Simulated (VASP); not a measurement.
# P8Au8O31 (a cell with a defect) (V_O2) in VASP: single point with PBEsol

Aim: the single point of P8Au8O31 (a cell with a defect) (V_O2) with PBEsol.

All numbers are computed with VASP 6.6.1; they aren't measurements. Logs are shortened: lines on timing, memory, paths and dates and some standing lists are left out, and cuts for length are marked.

## Step 1: The cell of the first run

The cell holds a defect, 47 atoms: a = 9.711 Å, b = 9.992 Å, c = 9.731 Å, α = 58.97°, β = 73.33°, γ = 59.17°.

## Step 2: Single point, PBEsol

File INCAR:

```
PREC = Accurate ; ENCUT = 520
EDIFF = 1E-7 ; ISMEAR = -1
SIGMA = 0.01 ; LREAL = Auto
LASPH = True ; NELM = 80
ALGO = Normal ; ISIF = 2
LWAVE = False ; LCHARG = False
GGA = PS ; NBANDS = 186
```

File KPOINTS:

```
Automatic mesh
0
Gamma
  1 1 1
```

File POSCAR:

```
P8Au8O31
1.0
   -1.0596164081      5.9871243228      7.5718647173
    6.6116057860      0.0000000000      7.4920727702
    7.6712221941      5.9871243228     -0.0797919470
P Au O
8 8 31
Direct
    0.1601948119      0.0895695086      0.4109383786
    0.1618063712      0.0908669694      0.9224645094
    0.6599647149      0.5909150792      0.3953056105
    0.6455296737      0.5915314928      0.8959135846
    0.3325263177      0.4127994955      0.0713403762
    0.3730161103      0.4149777701      0.6056429096
    0.8385339797      0.9108247099      0.0886903557
    0.8397166911      0.9128513213      0.5980980184
   -0.0028111424      0.5016618856      0.2383307843
    0.0053344580      0.5010701214      0.7764486494
    0.4982786833     -0.0001941522      0.2457608332
    0.5020159952     -0.0011661384      0.7608307065
    0.0002154100     -0.0082992548      0.2570697543
   -0.0018617739      0.0117968383      0.7524335461
    0.4914139583      0.5047950832      0.2393074443
    0.4883085996      0.4887924331      0.7221971966
    0.1399878013      0.9405104562      0.0812662150
    0.1410429823      0.9515048803      0.5815834238
    0.6201117450      0.4502782722      0.0637072746
    0.6526922038      0.4375046420      0.5586222949
    0.3258282142      0.0894607039      0.3871246067
    0.3327882760      0.0751632022      0.9102910608
    0.8237245270      0.5936141307      0.3750951484
    0.8069426340      0.5933446587      0.8925586251
    0.3600983457      0.5493501690      0.4251354330
    0.3367381872      0.5465410189      0.8931762606
    0.8598750467      0.0516192008      0.4283643173
    0.8575432419      0.0616486922      0.9286464168
    0.1684239262      0.4063122761      0.1014210041
    0.2109459390      0.4088284679      0.6683100402
    0.6726260392      0.9138978649      0.1042048368
    0.6729482213      0.9175096639      0.6151154316
    0.1616199783      0.0395984943      0.2836046138
    0.1508040254      0.0735346967      0.7769000091
    0.6536788447      0.5583933471      0.2578512876
    0.6483475962      0.5460725818      0.7682890770
    0.0226880701      0.2667234174      0.4016869946
    0.0356934401      0.2616015448      0.9353880372
    0.5247605243      0.7613694028      0.4026004420
    0.5076633165      0.7673164153      0.8934793151
    0.3286896285      0.4675307079      0.1964937520
    0.8422139755      0.9382777508      0.2306029314
    0.8400758003      0.9574270989      0.7284895202
    0.4721342808      0.2353967214      0.0839155518
    0.4994326123      0.2310069104      0.6226172059
    0.9715062011      0.7395524339      0.0806183893
    0.9758655749      0.7351671394      0.6074991538
```

Potentials or basis: VASP PAW PBE potentials, release 64 (P, Au, O).

Command:

```bash
$ cat potpaw_PBE.64/P/POTCAR potpaw_PBE.64/Au/POTCAR potpaw_PBE.64/O/POTCAR > POTCAR
$ mpirun -np 1 vasp_gam > vasp.out
```

OUTCAR:

```text
PREC = Accurate
   ENCUT = 520
   EDIFF = 1E-7
   ISMEAR = -1
   LREAL = Auto
   LASPH = True
   NELM = 80
   ISIF = 2
   GGA = PS

 ion  position               nearest neighbor table
   1  0.160  0.090  0.411-  33 1.55  37 1.55  18 1.56  21 1.56  11 3.10  14 3.12   9 3.16  13 3.16

   2  0.162  0.091  0.922-  34 1.55  38 1.55  22 1.56  17 1.56  13 3.06  12 3.10  10 3.16  14 3.17

   3  0.660  0.591  0.395-  39 1.55  35 1.55  20 1.55  23 1.56  16 3.05   9 3.06  11 3.14  15 3.15

   4  0.646  0.592  0.896-  36 1.52  40 1.56  24 1.57  19 1.57  15 3.10  10 3.15  12 3.16
   5  0.333  0.413  0.071-  44 1.55  26 1.56  41 1.56  29 1.56   9 3.09  16 3.16  11 3.17  15 3.22

   6  0.373  0.415  0.606-  30 1.54  45 1.55  25 1.56  16 2.35  15 3.20  12 3.23
   7  0.839  0.911  0.089-  42 1.55  46 1.55  28 1.56  31 1.56  14 3.07  11 3.09   9 3.15  13 3.15

   8  0.840  0.913  0.598-  43 1.55  47 1.55  27 1.56  32 1.56  12 3.09  13 3.11  10 3.16  14 3.16

   9  0.997  0.502  0.238-  23 1.96  29 1.97  37 1.97  46 1.98   3 3.06   5 3.09   7 3.15   1 3.16

  10  0.005  0.501  0.776-  24 1.96  30 1.96  47 1.97  38 1.98   4 3.15   2 3.16   8 3.16
  11  0.498  1.000  0.246-  44 1.97  31 1.97  21 1.98  39 1.98   7 3.09   1 3.10   3 3.14   5 3.17

  12  0.502  0.999  0.761-  40 1.96  32 1.97  22 1.97  45 1.98   8 3.09   2 3.10   4 3.16   6 3.23

  13  0.000  0.992  0.257-  33 1.97  27 1.97  17 1.97  42 1.98   2 3.06   8 3.11   7 3.15   1 3.16

  14  0.998  0.012  0.752-  28 1.97  43 1.97  18 1.98  34 1.98   7 3.07   1 3.12   8 3.16   2 3.17

  15  0.491  0.505  0.239-  19 1.95  35 1.98  41 1.99  25 2.00   4 3.10   3 3.15   6 3.20   5 3.22

  16  0.488  0.489  0.722-  20 1.97  26 2.00  36 2.13   6 2.35   3 3.05   5 3.16
  17  0.140  0.941  0.081-   2 1.56  13 1.97
  18  0.141  0.952  0.582-   1 1.56  14 1.98
  19  0.620  0.450  0.064-   4 1.57  15 1.95
  20  0.653  0.438  0.559-   3 1.55  16 1.97
  21  0.326  0.089  0.387-   1 1.56  11 1.98
  22  0.333  0.075  0.910-   2 1.56  12 1.97
[... 23 lines left out ...]
  46  0.972  0.740  0.081-   7 1.55   9 1.98
  47  0.976  0.735  0.607-   8 1.55  10 1.97

  LATTYP: Found a base centered monoclinic cell.
 ALAT       =    15.2912945467
 B/A-ratio  =     0.7830761882
 C/A-ratio  =     0.6534581632
 COS(beta)  =    -0.6508527305

  Lattice vectors:

 A1 = (   1.0596164081,  -5.9871243228,  -7.5718647173)
 A2 = (   1.0596164081,   5.9871243228,  -7.5718647172)
 A3 = (   6.6116057860,   0.0000000000,   7.4920727702)

Analysis of symmetry for initial positions (statically):
=====================================================================
 Subroutine PRICEL returns:
 Original cell was already a primitive cell.

 Routine SETGRP: Setting up the symmetry group for a
 base centered monoclinic supercell.

 Subroutine GETGRP returns: Found  1 space group operations
 (whereof  1 operations were pure point group operations)
 out of a pool of  4 trial point group operations.

The static configuration has the point symmetry C_1 .

Analysis of symmetry for dynamics (positions and initial velocities):
=====================================================================
 Subroutine PRICEL returns:
 Original cell was already a primitive cell.

 Routine SETGRP: Setting up the symmetry group for a
 base centered monoclinic supercell.

 Subroutine GETGRP returns: Found  1 space group operations
 (whereof  1 operations were pure point group operations)
 out of a pool of  4 trial point group operations.

The dynamic configuration has the point symmetry C_1 .

 Subroutine INISYM returns: Found  1 space group operations
 (whereof  1 operations are pure point group operations),
 and found     1 'primitive' translations

----------------------------------------------------------------------------------------

                                     Primitive cell

  volume of cell :     694.5173

  direct lattice vectors                    reciprocal lattice vectors
    -1.059616408  5.987124323  7.571864717    -0.064585823  0.083512547  0.056995710
     6.611605786  0.000000000  7.492072770     0.065961525 -0.083512547  0.075264672
     7.671222194  5.987124323 -0.079791947     0.064585823  0.083512547 -0.056995710

  length of vectors
     9.710900055  9.992221248  9.731375769     0.119975768  0.130345844  0.119975768

  position of ions in fractional coordinates (direct lattice)
     0.160194812  0.089569509  0.410938379
     0.161806371  0.090866969  0.922464509
     0.659964715  0.590915079  0.395305611
     0.645529674  0.591531493  0.895913585
     0.332526318  0.412799496  0.071340376
     0.373016110  0.414977770  0.605642910
[... 39 lines left out ...]
     0.971506201  0.739552434  0.080618389
     0.975865575  0.735167139  0.607499154

  ion indices of the primitive-cell ions
   primitive index   ion index
                 1           1
                 2           2
                 3           3
                 4           4
                 5           5
                 6           6
[... 39 lines left out ...]
                46          46
                47          47

----------------------------------------------------------------------------------------

 KPOINTS: Automatic mesh

Automatic generation of k-mesh.
 Grid dimensions read from file:
 generate k-points for:    1    1    1

 Generating k-lattice:

  Cartesian coordinates                     Fractional coordinates (reciprocal lattice)
    -0.064585823  0.083512547  0.056995710     1.000000000  0.000000000  0.000000000
     0.065961525 -0.083512547  0.075264672     0.000000000  1.000000000  0.000000000
     0.064585823  0.083512547 -0.056995710    -0.000000000  0.000000000  1.000000000

  Length of vectors
     0.119975768  0.130345844  0.119975768

  Shift w.r.t. Gamma in fractional coordinates (k-lattice)
     0.000000000  0.000000000  0.000000000

 Subroutine IBZKPT returns following result:
 ===========================================

 Found      1 irreducible k-points:

 Following reciprocal coordinates:
            Coordinates               Weight
  0.000000  0.000000  0.000000      1.000000
   k-points           NKPTS =      1   k-points in BZ     NKDIM =      1   number of bands    NBANDS=    186
   number of dos      NEDOS =    301   number of ions     NIONS =     47
   total plane-waves  NPLWV = 414720
   dimension x,y,z NGX =    72 NGY =   80 NGZ =   72
   dimension x,y,z NGXF=   144 NGYF=  160 NGZF=  144
   ions per type =               8   8  31
   NGX,Y,Z   is equivalent  to a cutoff of  12.33, 13.31, 12.30 a.u.
   NGXF,Y,Z  is equivalent  to a cutoff of  24.65, 26.62, 24.60 a.u.
 SYSTEM =  unknown system
   PREC   = accura    normal or accurate (medium, high low for compatibility)
   ISTART =      0    job   : 0-new  1-cont  2-samecut
   ICHARG =      2    charge: 1-file 2-atom 10-const
   ISPIN  =      1    spin polarized calculation?
   LNONCOLLINEAR =      F non collinear calculations
   LSORBIT =      F    spin-orbit coupling
   LASPH  =      T    aspherical Exc in radial PAW
   ENCUT  =  520.0 eV  38.22 Ry    6.18 a.u.  18.06 18.58 18.09*2*pi/ulx,y,z
   NELM   =     80;   NELMIN=  2; NELMDL= -5     # of ELM steps
   EDIFF  = 0.1E-06   stopping-criterion for ELM
   LREAL  =      T    real-space projection
   EDIFFG = 0.1E-05   stopping-criterion for IOM
   NSW    =      0    number of steps for IOM
   IBRION =     -1    ionic relax: 0-MD 1-quasi-New 2-CG
   NFREE  =      0    steps in history (QN), initial steepest desc. (CG)
   ISIF   =      2    stress and relaxation
   ISYM   =      2    0-nonsym 1-usesym 2-fastsym
   POTIM  = 0.5000    time-step for ionic-motion
   TEBEG  =    0.0;   TEEND  =   0.0 temperature during run
   PSTRESS=    0.0 pullay stress
   NELECT =     314.0000    total number of electrons
   NUPDOWN=      -1.0000    fix difference up-down
   EMIN   =  10.00;   EMAX   =-10.00  energy-range for DOS
   EFERMI =   0.00;   METHOD = LEGACY
   ISMEAR =    -1;   SIGMA  =   0.01  broadening in eV -4-tet -1-fermi 0-gaus
   EFERMI_NEDOS =   21; number of points for ismear=-14 and -15
   IALGO  =     38    algorithm
   IMIX   =      4    mixing-type and parameters
     AMIX     =   0.40;   BMIX     =  1.00
     AMIX_MAG =   1.60;   BMIX_MAG =  1.00
  volume/ion in A,a.u.               =      14.78        99.72
  Fermi-wavevector in a.u.,A,eV,Ry     =   1.256484  2.374411 21.480232  1.578753
  Thomas-Fermi vector in A             =   2.390190
   LORBIT       =      0    0 simple, 1 ext, 2 COOP (PROOUT), +10 PAW based schemes
   GGA     = PS    functional components
   LHFCALC =     F    Hartree Fock is set to
   AEXX    =    0.0000 exact exchange contribution
   IVDW    =     0    specifies the selected vdW correction
   LEPSILON=     F    determine dielectric tensor
   LRPA    =     F    only Hartree local field effects (RPA)
 non-spin polarized calculation
  energy-cutoff  :      520.00
  volume of cell :      694.52
 maximum number of plane-waves:      9331
   NGX = 37   NGY = 37   NGZ = 37

 number of electron     314.0000009 magnetization

 Free energy of the ion-electron system (eV)
  ---------------------------------------------------
  ext. energy  EPLUGINS =         0.00000000
  ---------------------------------------------------
  free energy    TOTEN  =      -301.47585800 eV

  energy without entropy =     -301.47585800  energy(sigma->0) =     -301.47585800

 E-fermi :   1.5318     XC(G=0):  -9.3087

 val. band max:        1.2758051793   @ k =   0.0000   0.0000   0.0000
 cond. band min:       3.0533550291   @ k =   0.0000   0.0000   0.0000
 fundamental gap:      1.7775498498
 Fermi energy:         1.5317616717

 k-point     1 :       0.0000    0.0000    0.0000
  band No.  band energies     occupation
      1     -19.9482      2.00000
      2     -19.7931      2.00000
      3     -19.6911      2.00000
      4     -19.6545      2.00000
      5     -19.6066      2.00000
      6     -19.5585      2.00000
[... 161 lines left out ...]
    168       7.4231      0.00000
    169       7.6795      0.00000
 [bands above 169 left out]

------------------------ aborting loop because EDIFF is reached ----------------------------------------

  FORCE on cell =-STRESS in cart. coord.  units (eV):
  Direction    XX          YY          ZZ          XY          YZ          ZX
  --------------------------------------------------------------------------------------
  -------------------------------------------------------------------------------------
  Total        2.0253445     -1.2974215      0.4662782     -2.5620186     -2.5178542     -2.8665950
  in kB        4.6722538     -2.9930131      1.0756541     -5.9103037     -5.8084212     -6.6129290
  external PRESSURE =       0.9182983 kB  Pullay stress =       0.0000000 kB

 VOLUME and BASIS-vectors are now :
 -----------------------------------------------------------------------------
  energy-cutoff  :      520.00
  volume of cell :      694.52
      direct lattice vectors                 reciprocal lattice vectors
    -1.059616408  5.987124323  7.571864717    -0.064585823  0.083512547  0.056995710
     6.611605786  0.000000000  7.492072770     0.065961525 -0.083512547  0.075264672
     7.671222194  5.987124323 -0.079791947     0.064585823  0.083512547 -0.056995710

 POSITION                                       TOTAL-FORCE (eV/Angst)
 -----------------------------------------------------------------------------------
      3.57485      3.41945      1.85125        -0.003008      0.228624      0.047946
      7.50575      6.49166      1.83235        -0.043268      0.440000      0.059964
      6.24007      6.31803      9.39280        -0.000267      0.318665      0.110620
     10.09971      9.22881      9.24817         0.067248      0.208423      0.075728
      2.92419      2.41800      5.60488        -0.059646     -0.451902     -0.078147
      6.99444      5.85935      5.88515         0.156528      0.015509     -0.010671
[... 39 lines left out ...]
      4.47865      6.29920     12.89046        -0.024416      0.001178      0.082523
      8.48685      9.47980     12.84857        -0.028969      0.036436      0.102204
 -----------------------------------------------------------------------------------
    total drift:                               -0.011871     -0.013107     -0.003106

  FREE ENERGIE OF THE ION-ELECTRON SYSTEM (eV)
  ---------------------------------------------------
  free  energy   TOTEN  =      -301.4758580045 eV

  energy  without entropy=     -301.4758580044  energy(sigma->0) =     -301.47585800
```

Run time: 4.5 min. Hardware: 1 thread of Intel Xeon Platinum 8559C (Emerald Rapids), shared host; peak memory 0.78 GiB.

What came out:

```
Free energy            : -301.4759 eV
Pressure               : 0.1 GPa
Largest force          : 0.462 eV/Å
Band gap on the k mesh : 1.78 eV
```

Forces in eV/Å, atoms in the order of the input:
```
P   -0.003  0.229  0.048
P   -0.043  0.440  0.060
P    0.000  0.319  0.111
P    0.067  0.208  0.076
P   -0.060 -0.452 -0.078
P    0.157  0.016 -0.011
P   -0.013 -0.238 -0.042
P    0.020 -0.399 -0.026
Au  -0.025  0.017 -0.006
Au  -0.023  0.031  0.018
Au   0.011 -0.025  0.012
Au  -0.007 -0.008  0.021
Au  -0.012 -0.005 -0.007
Au   0.009  0.004  0.013
Au   0.067  0.027 -0.013
Au  -0.099 -0.094 -0.143
O   -0.130 -0.057  0.090
O   -0.114 -0.021  0.077
O   -0.138 -0.057  0.062
O   -0.101 -0.049  0.082
O    0.139 -0.027 -0.141
O    0.148 -0.090 -0.176
O    0.183 -0.072 -0.164
O    0.106 -0.061 -0.137
O    0.043 -0.031 -0.065
O    0.127  0.122 -0.052
O    0.146  0.078 -0.093
O    0.115  0.011 -0.092
O   -0.137  0.059  0.116
O   -0.106  0.018  0.147
O   -0.133  0.033  0.127
O   -0.152  0.073  0.149
O   -0.027  0.001  0.066
O   -0.035 -0.059  0.077
O   -0.038 -0.034  0.076
O   -0.008  0.006  0.035
O    0.017  0.009 -0.068
O    0.050 -0.061 -0.100
O    0.028 -0.014 -0.095
O   -0.001  0.028 -0.100
O    0.055  0.051 -0.042
O    0.033  0.004 -0.066
O    0.015  0.040 -0.077
O   -0.050  0.050  0.085
O   -0.025 -0.056  0.061
O   -0.024  0.001  0.083
O   -0.029  0.036  0.102
```

Stress tensor (GPa, compression positive):
```
 0.47 -0.59 -0.66
-0.59 -0.30 -0.58
-0.66 -0.58  0.11
```

Levels at points of the mesh, in eV from the valence-band top:
```tsv
k point	band 155	band 156	band 157	band 158	band 159	band 160
(0.00, 0.00, 0.00)	-0.17	-0.11	0.00	1.78	1.82	1.99
```

Caveat: the k points lie up to 0.82 Å⁻¹ apart; the PAW data sets were made with another functional, which shifts forces and pressure a little; spin-orbit coupling is left out, which moves the levels of the heavy elements.
